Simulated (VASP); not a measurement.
# MgTl (Cmmm) in VASP: single point with r2SCAN

Aim: the single point of MgTl with r2SCAN.

Everything below comes from runs of VASP 6.6.1. Logs are shortened: lines on timing, memory, paths and dates and some standing lists are left out, and cuts for length are marked.

### 1 The cell of the first run

It takes space group Cmmm (No. 65, orthorhombic). The conventional cell has a = 5.044 Å, b = 5.237 Å, c = 3.635 Å, α = 90.00°, β = 90.00°, γ = 90.00°. Within 4.1 Å of Mg (site symmetry mmm) lie 8 Tl at 3.11 to 3.19 Å and 6 Mg at 3.63 to 3.64 Å. Within 4.1 Å of Tl (site symmetry mmm) lie 8 Mg at 3.11 to 3.19 Å and 6 Tl at 3.63 to 3.64 Å.

### 2 Single point, r2SCAN (strain +0.0375 x Voigt [0, 0, 0, 1, 0, 0])

Input file POSCAR:

```
MgTl
1.0
    3.6350000000      0.0000000000      0.0000000000
    0.0000000000      3.6350000000      0.0681562500
    0.0000000000      0.0681562500      3.6350000000
Mg Tl
1 1
Direct
    0.0000000000      0.0000000000      0.0000000000
    0.5000000000      0.5000000000      0.5000000000
```

Input file INCAR.step1:

```
SYSTEM = MgTl
PREC     = Accurate       ! precision mode
ENCUT    = 520            ! plane-wave cutoff, eV
ISMEAR   = 0              ! smearing method
SIGMA    = 0.15           ! smearing width, eV
LREAL    = .FALSE.        ! projectors in reciprocal space
LASPH    = .TRUE.         ! aspherical terms in the spheres
NELM     = 80             ! most SCF steps
NBANDS   = 14             ! bands
GGA      = PE             ! functional
ALGO     = Normal         ! electronic algorithm
EDIFF    = 1E-4           ! SCF threshold, eV
LWAVE    = .TRUE.         ! write WAVECAR
LCHARG   = .FALSE.        ! write CHGCAR
```

Input file INCAR.step2:

```
SYSTEM = MgTl
PREC     = Accurate       ! precision mode
ENCUT    = 520            ! plane-wave cutoff, eV
EDIFF    = 1E-6           ! SCF threshold, eV
ISMEAR   = 0              ! smearing method
SIGMA    = 0.15           ! smearing width, eV
LREAL    = .FALSE.        ! projectors in reciprocal space
LASPH    = .TRUE.         ! aspherical terms in the spheres
NELM     = 80             ! most SCF steps
ALGO     = Normal         ! electronic algorithm
ISIF     = 2              ! what is computed and relaxed
LWAVE    = .FALSE.        ! write WAVECAR
LCHARG   = .TRUE.         ! write CHGCAR
METAGGA  = R2SCAN         ! meta-GGA
LMIXTAU  = .TRUE.       
LELF     = .TRUE.         ! ELF
LVHAR    = .TRUE.       
NBANDS   = 14             ! bands
ISTART   = 1
```

Input file KPOINTS:

```
Automatic mesh
0
G
  14 14 14
  0 0 0
```

Potentials or basis: VASP PAW PBE potentials, release 64 (Mg, Tl_d).

Started as:

```bash
$ cat potpaw_PBE.64/Mg/POTCAR potpaw_PBE.64/Tl_d/POTCAR > POTCAR
$ cp INCAR.step1 INCAR
$ mpirun -np 1 vasp_std > vasp.out
$ cp INCAR.step2 INCAR
$ mpirun -np 1 vasp_std > vasp.out
```

OUTCAR:

```text
SYSTEM = MgTl
   PREC = Accurate
   ENCUT = 520
   EDIFF = 1E-6
   ISMEAR = 0
   LREAL = .FALSE.
   LASPH = .TRUE.
   NELM = 80
   ISIF = 2
   METAGGA = R2SCAN
   ISTART = 1

 ion  position               nearest neighbor table
   1  0.000  0.000  0.000-   2 3.11   2 3.11   2 3.11   2 3.11   2 3.19   2 3.19   2 3.19   2 3.19

   2  0.500  0.500  0.500-   1 3.11   1 3.11   1 3.11   1 3.11   1 3.19   1 3.19   1 3.19   1 3.19

  LATTYP: Found a base centered orthorhombic cell.
 ALAT       =     5.0442788061
 B/A-ratio  =     1.0382165605
 C/A-ratio  =     0.7206183757

  Lattice vectors:

 A1 = (   0.0000000000,  -0.0681562500,  -3.6350000000)
 A2 = (   0.0000000000,   3.6350000000,   0.0681562500)
 A3 = (   3.6350000000,   0.0000000000,   0.0000000000)

Analysis of symmetry for initial positions (statically):
=====================================================================
 Subroutine PRICEL returns:
 Original cell was already a primitive cell.

 Routine SETGRP: Setting up the symmetry group for a
 base centered orthorhombic supercell.

 Subroutine GETGRP returns: Found  8 space group operations
 (whereof  8 operations were pure point group operations)
 out of a pool of  8 trial point group operations.

The static configuration has the point symmetry D_2h.

Analysis of symmetry for dynamics (positions and initial velocities):
=====================================================================
 Subroutine PRICEL returns:
 Original cell was already a primitive cell.

 Routine SETGRP: Setting up the symmetry group for a
 base centered orthorhombic supercell.

 Subroutine GETGRP returns: Found  8 space group operations
 (whereof  8 operations were pure point group operations)
 out of a pool of  8 trial point group operations.

The dynamic configuration has the point symmetry D_2h.

 Subroutine INISYM returns: Found  8 space group operations
 (whereof  8 operations are pure point group operations),
 and found     1 'primitive' translations

----------------------------------------------------------------------------------------

                                     Primitive cell

  volume of cell :      48.0132

  direct lattice vectors                    reciprocal lattice vectors
     3.635000000  0.000000000  0.000000000     0.275103164  0.000000000  0.000000000
     0.000000000  3.635000000  0.068156250     0.000000000  0.275199914 -0.005159998
     0.000000000  0.068156250  3.635000000     0.000000000 -0.005159998  0.275199914

  length of vectors
     3.635000000  3.635638909  3.635638909     0.275103164  0.275248284  0.275248284

  position of ions in fractional coordinates (direct lattice)
     0.000000000  0.000000000  0.000000000
     0.500000000  0.500000000  0.500000000

  ion indices of the primitive-cell ions
   primitive index   ion index
                 1           1
                 2           2

----------------------------------------------------------------------------------------

 KPOINTS: Automatic mesh

Automatic generation of k-mesh.
 Grid dimensions read from file:
 generate k-points for:   14   14   14

 Generating k-lattice:

  Cartesian coordinates                     Fractional coordinates (reciprocal lattice)
     0.019650226  0.000000000  0.000000000     0.071428571  0.000000000  0.000000000
     0.000000000  0.019657137 -0.000368571     0.000000000  0.071428571 -0.000000000
     0.000000000 -0.000368571  0.019657137     0.000000000 -0.000000000  0.071428571

  Length of vectors
     0.019650226  0.019660592  0.019660592

  Shift w.r.t. Gamma in fractional coordinates (k-lattice)
     0.000000000  0.000000000  0.000000000

 Subroutine IBZKPT returns following result:
 ===========================================

 Found    456 irreducible k-points:

 Following reciprocal coordinates:
            Coordinates               Weight
  0.000000  0.000000  0.000000      1.000000
  0.071429  0.000000  0.000000      2.000000
  0.142857  0.000000  0.000000      2.000000
  0.214286  0.000000  0.000000      2.000000
  0.285714  0.000000  0.000000      2.000000
  0.357143  0.000000  0.000000      2.000000
[... 16 lines left out ...]
  0.428571  0.142857 -0.000000      8.000000
  0.500000  0.142857 -0.000000      4.000000
 [... further k-points ...]
   k-points           NKPTS =    456   k-points in BZ     NKDIM =    456   number of bands    NBANDS=     14
   number of dos      NEDOS =    301   number of ions     NIONS =      2
   total plane-waves  NPLWV =  21952
   dimension x,y,z NGX =    28 NGY =   28 NGZ =   28
   dimension x,y,z NGXF=    56 NGYF=   56 NGZF=   56
   ions per type =               1   1
   NGX,Y,Z   is equivalent  to a cutoff of  12.81, 12.80, 12.80 a.u.
   NGXF,Y,Z  is equivalent  to a cutoff of  25.61, 25.61, 25.61 a.u.
 SYSTEM =  MgTl
   PREC   = accura    normal or accurate (medium, high low for compatibility)
   ISTART =      1    job   : 0-new  1-cont  2-samecut
   ICHARG =      0    charge: 1-file 2-atom 10-const
   ISPIN  =      1    spin polarized calculation?
   LNONCOLLINEAR =      F non collinear calculations
   LSORBIT =      F    spin-orbit coupling
   LASPH  =      T    aspherical Exc in radial PAW
   ENCUT  =  520.0 eV  38.22 Ry    6.18 a.u.   6.76  6.76  6.76*2*pi/ulx,y,z
   NELM   =     80;   NELMIN=  2; NELMDL=  0     # of ELM steps
   EDIFF  = 0.1E-05   stopping-criterion for ELM
   LREAL  =      F    real-space projection
   EDIFFG = 0.1E-04   stopping-criterion for IOM
   NSW    =      0    number of steps for IOM
   IBRION =     -1    ionic relax: 0-MD 1-quasi-New 2-CG
   NFREE  =      0    steps in history (QN), initial steepest desc. (CG)
   ISIF   =      2    stress and relaxation
   ISYM   =      2    0-nonsym 1-usesym 2-fastsym
   POTIM  = 0.5000    time-step for ionic-motion
   TEBEG  =    0.0;   TEEND  =   0.0 temperature during run
   PSTRESS=    0.0 pullay stress
   NELECT =      15.0000    total number of electrons
   NUPDOWN=      -1.0000    fix difference up-down
   EMIN   =  10.00;   EMAX   =-10.00  energy-range for DOS
   EFERMI =   0.00;   METHOD = LEGACY
   ISMEAR =     0;   SIGMA  =   0.15  broadening in eV -4-tet -1-fermi 0-gaus
   EFERMI_NEDOS =   21; number of points for ismear=-14 and -15
   IALGO  =     38    algorithm
   IMIX   =      4    mixing-type and parameters
     AMIX     =   0.40;   BMIX     =  1.00
     AMIX_MAG =   1.60;   BMIX_MAG =  1.00
  volume/ion in A,a.u.               =      24.01       162.00
  Fermi-wavevector in a.u.,A,eV,Ry     =   1.110841  2.099184 16.789138  1.233967
  Thomas-Fermi vector in A             =   2.247397
   LORBIT       =      0    0 simple, 1 ext, 2 COOP (PROOUT), +10 PAW based schemes
   METAGGA = R2SCAN    functional components
   LHFCALC =     F    Hartree Fock is set to
   AEXX    =    0.0000 exact exchange contribution
   IVDW    =     0    specifies the selected vdW correction
   LEPSILON=     F    determine dielectric tensor
   LRPA    =     F    only Hartree local field effects (RPA)
 non-spin polarized calculation
 Gauss-broadening in eV      SIGMA  =   0.15
  energy-cutoff  :      520.00
  volume of cell :       48.01
 maximum number of plane-waves:      1316
 NGX is ok and might be reduce to    28
   NGX = 13   NGY = 13   NGZ = 13

 number of electron      14.9999994 magnetization

 Free energy of the ion-electron system (eV)
  ---------------------------------------------------
  ext. energy  EPLUGINS =         0.00000000
  ---------------------------------------------------
  free energy    TOTEN  =       -57.39567004 eV

  energy without entropy =      -57.38886390  energy(sigma->0) =      -57.39226697

 E-fermi :   5.5899     XC(G=0): -10.5105

 val. band max:        5.5846649456   @ k =   0.4286   0.5000   0.5000
 cond. band min:       5.5937417439   @ k =   0.4286  -0.2857   0.2857
 fundamental gap:      0.0090767983
 Fermi energy:         5.5899122596

 k-point     1 :       0.0000    0.0000    0.0000
  band No.  band energies     occupation
      1      -6.7419      2.00000
      2      -6.7404      2.00000
      3      -6.3827      2.00000
      4      -6.3710      2.00000
      5      -6.3576      2.00000
      6      -4.5919      2.00000
      7       7.9947      0.00000
      8       8.1244      0.00000
      9       8.2825      0.00000
     10       9.5708      0.00000
     11      11.0852      0.00000
     12      11.0947      0.00000
     13      19.4618      0.00000
     14      20.2149      0.00000

 k-point     2 :       0.0714    0.0000    0.0000
  band No.  band energies     occupation
      1      -6.7384      2.00000
      2      -6.7266      2.00000
      3      -6.3900      2.00000
      4      -6.3702      2.00000
      5      -6.3646      2.00000
      6      -4.5287      2.00000
      7       7.1805      0.00000
      8       8.0671      0.00000
      9       8.3543      0.00000
     10       9.9690      0.00000
     11      11.1238      0.00000
     12      11.7751      0.00000
     13      19.1074      0.00000
     14      19.1549      0.00000

 k-point     3 :       0.1429    0.0000    0.0000
  band No.  band energies     occupation
      1      -6.7331      2.00000
      2      -6.6850      2.00000
      3      -6.4102      2.00000
      4      -6.3840      2.00000
      5      -6.3681      2.00000
      6      -4.3379      2.00000
      7       5.7210      0.21659
      8       8.2805      0.00000
      9       8.5665      0.00000
     10      10.2669      0.00000
     11      11.2095      0.00000
     12      13.3699      0.00000
     13      17.7528      0.00000
     14      17.8938      0.00000
[... 324 lines left out ...]
 k-point    23 :       0.4286    0.1429   -0.0000
  band No.  band energies     occupation
      1      -6.6652      2.00000
      2      -6.5571      2.00000
      3      -6.4963      2.00000
      4      -6.4403      2.00000
      5      -6.3820      2.00000
      6      -2.2656      2.00000
      7       1.0840      2.00000
      8       7.7920      0.00000
      9      10.3814      0.00000
     10      10.5728      0.00000
     11      12.7391      0.00000
     12      13.6399      0.00000
     13      13.8633      0.00000
     14      16.1233      0.00000

 k-point    24 :       0.5000    0.1429   -0.0000
  band No.  band energies     occupation
      1      -6.6631      2.00000
      2      -6.5649      2.00000
      3      -6.5031      2.00000
      4      -6.4277      2.00000
      5      -6.3812      2.00000
      6      -1.9977      2.00000
      7       0.6834      2.00000
      8       8.0563      0.00000
      9      10.0683      0.00000
     10      10.8033      0.00000
     11      13.0409      0.00000
     12      13.4073      0.00000
     13      13.4259      0.00000
     14      16.3121      0.00000

 [... further k-points ...]

------------------------ aborting loop because EDIFF is reached ----------------------------------------

  FORCE on cell =-STRESS in cart. coord.  units (eV):
  Direction    XX          YY          ZZ          XY          YZ          ZX
  --------------------------------------------------------------------------------------
  -------------------------------------------------------------------------------------
  Total       -0.1159806     -0.1007619     -0.1007619      0.0000000     -0.0616688      0.0000000
  in kB       -3.8702179     -3.3623761     -3.3623761      0.0000000     -2.0578582      0.0000000
  external PRESSURE =      -3.5316567 kB  Pullay stress =       0.0000000 kB

 VOLUME and BASIS-vectors are now :
 -----------------------------------------------------------------------------
  energy-cutoff  :      520.00
  volume of cell :       48.01
      direct lattice vectors                 reciprocal lattice vectors
     3.635000000  0.000000000  0.000000000     0.275103164  0.000000000  0.000000000
     0.000000000  3.635000000  0.068156250     0.000000000  0.275199914 -0.005159998
     0.000000000  0.068156250  3.635000000     0.000000000 -0.005159998  0.275199914

 POSITION                                       TOTAL-FORCE (eV/Angst)
 -----------------------------------------------------------------------------------
      0.00000      0.00000      0.00000         0.000000     -0.000000      0.000000
      1.81750      1.85158      1.85158         0.000000      0.000000      0.000000
 -----------------------------------------------------------------------------------
    total drift:                                0.000000      0.000000      0.000000

  FREE ENERGIE OF THE ION-ELECTRON SYSTEM (eV)
  ---------------------------------------------------
  free  energy   TOTEN  =       -57.3956700398 eV

  energy  without entropy=      -57.3888638960  energy(sigma->0) =      -57.39226697
```

Run time: 5.3 min. Hardware: 1 thread of Intel Xeon 6975P-C (Granite Rapids), shared host; peak memory 0.44 GiB.

What came out:

```yaml
Free_energy: -57.3957 eV
Pressure: -0.4 GPa
Band_gap_on_the_k_mesh: zero (an odd number of electrons rules out a gap without spin polarisation)
```

Caveat: the cell differs from its parent crystal (strain +0.0375 x Voigt [0, 0, 0, 1, 0, 0]); the PAW data sets were made with another functional, which shifts forces and pressure a little; spin-orbit coupling is left out, which moves the levels of the heavy elements.
